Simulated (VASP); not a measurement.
# FeGe (P6/mmm) in VASP: single point with LDA

Aim: the single point of FeGe with LDA.

All numbers are computed with VASP 6.6.1; they aren't measurements. Logs are shortened: lines on timing, memory, paths and dates and some standing lists are left out, and cuts for length are marked.

**1. The cell of the first run**

Symmetry: P6/mmm, No. 191, hexagonal system. The conventional cell has a = 4.998 Å, b = 4.998 Å, c = 4.116 Å, α = 90.00°, β = 90.00°, γ = 120.00°. Fe (site symmetry mmm) has 4 Fe at 2.50 Å and 6 Ge at 2.50 to 2.51 Å within 3.3 Å. Ge (site symmetry 6/mmm) has 6 Fe at 2.50 Å within 3.3 Å. Ge (site symmetry -6m2) has 6 Fe at 2.51 Å and 3 Ge at 2.89 Å within 3.3 Å.

**2. Single point, LDA, collinear spin, ferromagnetic start**

Input file INCAR:

```
PREC     = Accurate       # precision mode
ENCUT    = 520            # plane-wave cutoff, eV
EDIFF    = 1E-7           # SCF threshold, eV
ISMEAR   = -1             # smearing method
SIGMA    = 0.05           # smearing width, eV
LREAL    = False          # projectors in reciprocal space
LASPH    = True           # aspherical terms in the spheres
NELM     = 150            # most SCF steps
ALGO     = Normal         # electronic algorithm
ISIF     = 2              # what is computed and relaxed
LWAVE    = False          # write WAVECAR
LCHARG   = False          # write CHGCAR
ISPIN    = 2              # spin polarisation
MAGMOM   = 2.8 2.8 2.8 0 0 0 # initial moments
LORBIT   = 11             # projections on sites
LMAXMIX  = 4              # l up to which the mixer works
NBANDS   = 46             # bands
```

Input file KPOINTS:

```
Automatic mesh
0
Gamma
  6 6 6
```

Input file POSCAR:

```
FeGe
1.0
    4.9976023358      0.0000000000      0.0000000000
   -2.4988011679      4.3280505808      0.0000000000
    0.0000000000      0.0000000000      4.1157613500
Fe Ge
3 3
Direct
    0.5000000000      0.0000000000      0.0000000000
    0.5000000000      0.5000000000      0.0000000000
    0.0000000000      0.5000000000      0.0000000000
    0.0000000000      0.0000000000      0.0000000000
    0.3333333300      0.6666666700      0.5000000000
    0.6666666700      0.3333333300      0.5000000000
```

Potentials or basis: VASP PAW LDA potentials, release 64 (Fe, Ge_d).

Run with:

```
> cat potpaw_LDA.64/Fe/POTCAR potpaw_LDA.64/Ge_d/POTCAR > POTCAR
> mpirun -np 1 vasp_std > vasp.out
```

OUTCAR:

```text
PREC = Accurate
   ENCUT = 520
   EDIFF = 1E-7
   ISMEAR = -1
   LREAL = False
   LASPH = True
   NELM = 150
   ISIF = 2
   ISPIN = 2
   LORBIT = 11

 ion  position               nearest neighbor table
   1  0.500  0.000  0.000-   2 2.50   3 2.50   2 2.50   3 2.50   4 2.50   4 2.50   6 2.51   5 2.51
                             6 2.51   5 2.51
   2  0.500  0.500  0.000-   1 2.50   4 2.50   1 2.50   4 2.50   3 2.50   3 2.50   6 2.51   5 2.51
                             6 2.51   5 2.51
   3  0.000  0.500  0.000-   1 2.50   4 2.50   4 2.50   1 2.50   2 2.50   2 2.50   6 2.51   5 2.51
                             6 2.51   5 2.51
   4  0.000  0.000  0.000-   2 2.50   3 2.50   3 2.50   2 2.50   1 2.50   1 2.50
   5  0.333  0.667  0.500-   1 2.51   1 2.51   3 2.51   3 2.51   2 2.51   2 2.51   6 2.89   6 2.89
                             6 2.89
   6  0.667  0.333  0.500-   1 2.51   1 2.51   3 2.51   3 2.51   2 2.51   2 2.51   5 2.89   5 2.89
                             5 2.89

  LATTYP: Found a hexagonal cell.
 ALAT       =     4.9976023358
 C/A-ratio  =     0.8235471879

  Lattice vectors:

 A1 = (   4.9976023358,   0.0000000000,   0.0000000000)
 A2 = (  -2.4988011679,   4.3280505808,   0.0000000000)
 A3 = (   0.0000000000,   0.0000000000,   4.1157613500)

Analysis of symmetry for initial positions (statically):
=====================================================================
 Subroutine PRICEL returns:
 Original cell was already a primitive cell.

 Routine SETGRP: Setting up the symmetry group for a
 hexagonal supercell.

 Subroutine GETGRP returns: Found 24 space group operations
 (whereof 24 operations were pure point group operations)
 out of a pool of 24 trial point group operations.

The static configuration has the point symmetry D_6h.

Analysis of symmetry for dynamics (positions and initial velocities):
=====================================================================
 Subroutine PRICEL returns:
 Original cell was already a primitive cell.

 Routine SETGRP: Setting up the symmetry group for a
 hexagonal supercell.

 Subroutine GETGRP returns: Found 24 space group operations
 (whereof 24 operations were pure point group operations)
 out of a pool of 24 trial point group operations.

The dynamic configuration has the point symmetry D_6h.

Analysis of structural, dynamic, and magnetic symmetry:
=====================================================================
 Subroutine PRICEL returns:
 Original cell was already a primitive cell.

 Routine SETGRP: Setting up the symmetry group for a
 hexagonal supercell.

[... 149 lines left out ...]

 number of electron      65.9999997 magnetization       3.9220372

 Free energy of the ion-electron system (eV)
  ---------------------------------------------------
  ext. energy  EPLUGINS =         0.00000000
  ---------------------------------------------------
  free energy    TOTEN  =       -44.36565110 eV

  energy without entropy =      -44.32823001  energy(sigma->0) =      -44.34694055

 E-fermi :   6.4061     XC(G=0): -12.2214

 val. band max:        6.4055059922   @ k =   0.0000   0.0000   0.3333
 cond. band min:       6.4126271969   @ k =   0.1667  -0.0000   0.3333
 fundamental gap:      0.0071212047
 Fermi energy:         6.4060892857

 spin component 1

 k-point     1 :       0.0000    0.0000    0.0000
  band No.  band energies     occupation
      1     -18.5893      1.00000
      2     -18.5151      1.00000
      3     -18.5151      1.00000
      4     -18.4130      1.00000
      5     -18.4130      1.00000
      6     -18.3879      1.00000
[... 1141 lines left out ...]
     44      14.3803      0.00000
     45      14.8806      0.00000

 [... further k-points ...]

 spin component 2

 k-point     1 :       0.0000    0.0000    0.0000
  band No.  band energies     occupation
      1     -18.6013      1.00000
      2     -18.5299      1.00000
      3     -18.5299      1.00000
      4     -18.4209      1.00000
      5     -18.4209      1.00000
      6     -18.4027      1.00000
[... 1141 lines left out ...]
     44      14.6871      0.00000
     45      14.9216      0.00000

 [... further k-points ...]

 [bands above 45 left out]

------------------------ aborting loop because EDIFF is reached ----------------------------------------

  FORCE on cell =-STRESS in cart. coord.  units (eV):
  Direction    XX          YY          ZZ          XY          YZ          ZX
  --------------------------------------------------------------------------------------
  -------------------------------------------------------------------------------------
  Total       -7.7864997     -7.7864997     -8.8867541      0.0000000      0.0000000      0.0000000
  in kB     -140.1356536   -140.1356536   -159.9372187      0.0000000      0.0000000      0.0000000
  external PRESSURE =    -146.7361753 kB  Pullay stress =       0.0000000 kB

 VOLUME and BASIS-vectors are now :
 -----------------------------------------------------------------------------
  energy-cutoff  :      520.00
  volume of cell :       89.02
      direct lattice vectors                 reciprocal lattice vectors
     4.997602336  0.000000000  0.000000000     0.200095953  0.115525452  0.000000000
    -2.498801168  4.328050581  0.000000000     0.000000000  0.231050904  0.000000000
     0.000000000  0.000000000  4.115761350     0.000000000  0.000000000  0.242968412

 POSITION                                       TOTAL-FORCE (eV/Angst)
 -----------------------------------------------------------------------------------
      2.49880      0.00000      0.00000         0.000000      0.000000      0.000000
      1.24940      2.16403      0.00000         0.000000      0.000000      0.000000
     -1.24940      2.16403      0.00000         0.000000      0.000000      0.000000
      0.00000      0.00000      0.00000         0.000000      0.000000      0.000000
     -0.00000      2.88537      2.05788        -0.000000     -0.000000     -0.000000
      2.49880      1.44268      2.05788         0.000000      0.000000      0.000000
 -----------------------------------------------------------------------------------
    total drift:                                0.000000     -0.000000     -0.000000

  FREE ENERGIE OF THE ION-ELECTRON SYSTEM (eV)
  ---------------------------------------------------
  free  energy   TOTEN  =       -44.3656510952 eV

  energy  without entropy=      -44.3282300087  energy(sigma->0) =      -44.34694055

 total charge

# of ion       s       p       d       tot
------------------------------------------
    1        0.427   0.535   6.421   7.383
    2        0.427   0.535   6.421   7.383
    3        0.427   0.535   6.421   7.383
    4        1.158   1.123  10.052  12.333
    5        1.136   1.166  10.071  12.373
    6        1.136   1.166  10.071  12.373
--------------------------------------------------
tot          4.710   5.060  49.458  59.229

 magnetization (x)

# of ion       s       p       d       tot
------------------------------------------
    1        0.003   0.003   1.363   1.368
    2        0.003   0.003   1.363   1.368
    3        0.003   0.003   1.363   1.368
    4       -0.001  -0.082   0.006  -0.077
    5       -0.006  -0.041   0.001  -0.047
    6       -0.006  -0.041   0.001  -0.047
--------------------------------------------------
tot         -0.005  -0.157   4.096   3.934
```

OSZICAR:

```text
N       E                     dE             d eps       ncg     rms          rms(c)
DAV:   1     0.677520517174E+03    0.67752E+03   -0.28259E+04  6120   0.355E+03
DAV:   2     0.860731724230E+02   -0.59145E+03   -0.55577E+03  5152   0.823E+02
DAV:   3    -0.386100123546E+02   -0.12468E+03   -0.11791E+03  5188   0.234E+02
DAV:   4    -0.474855524152E+02   -0.88755E+01   -0.87564E+01  6050   0.719E+01
DAV:   5    -0.476873692637E+02   -0.20182E+00   -0.20164E+00  5982   0.117E+01    0.217E+01
DAV:   6    -0.516481116498E+02   -0.39607E+01   -0.43087E+01  6390   0.674E+01    0.253E+01
DAV:   7    -0.445803647131E+02    0.70677E+01   -0.21101E+01  6084   0.509E+01    0.500E+00
DAV:   8    -0.444415989049E+02    0.13877E+00   -0.17694E+00  5886   0.815E+00    0.258E+00
DAV:   9    -0.443718579473E+02    0.69741E-01   -0.20178E-01  6360   0.450E+00    0.113E+00
DAV:  10    -0.443667643805E+02    0.50936E-02   -0.19423E-02  6714   0.114E+00    0.288E-01
DAV:  11    -0.443658484112E+02    0.91597E-03   -0.20390E-03  6034   0.449E-01    0.149E-01
DAV:  12    -0.443657018546E+02    0.14656E-03   -0.21464E-04  7198   0.166E-01    0.847E-02
DAV:  13    -0.443656512820E+02    0.50573E-04   -0.46238E-05  5926   0.722E-02    0.304E-02
DAV:  14    -0.443656518485E+02   -0.56651E-06   -0.46720E-06  6366   0.224E-02    0.122E-02
DAV:  15    -0.443656510870E+02    0.76153E-06   -0.19219E-06  7008   0.112E-02    0.362E-03
DAV:  16    -0.443656510952E+02   -0.81909E-08   -0.43284E-07  5486   0.651E-03
   1 F= -.44365651E+02 E0= -.44346941E+02  d E =-.374211E-01  mag=     3.9220
```

It took 4.4 min on 1 thread of Intel Xeon Platinum 8259CL at 2.50GHz (Skylake/Cascade Lake), shared host; peak memory 0.29 GiB.

Results:

- Free energy: -44.3657 eV
- Pressure: -14.7 GPa
- Net moment: 3.92 μB per cell
- Site moments: Fe +1.37; Ge -0.08, -0.05 (each value once) μB
- Valence electrons inside the program's atomic spheres: Fe 7.38; Ge 12.33, 12.37 (each value once)

Caveat: the cell stands under tension.
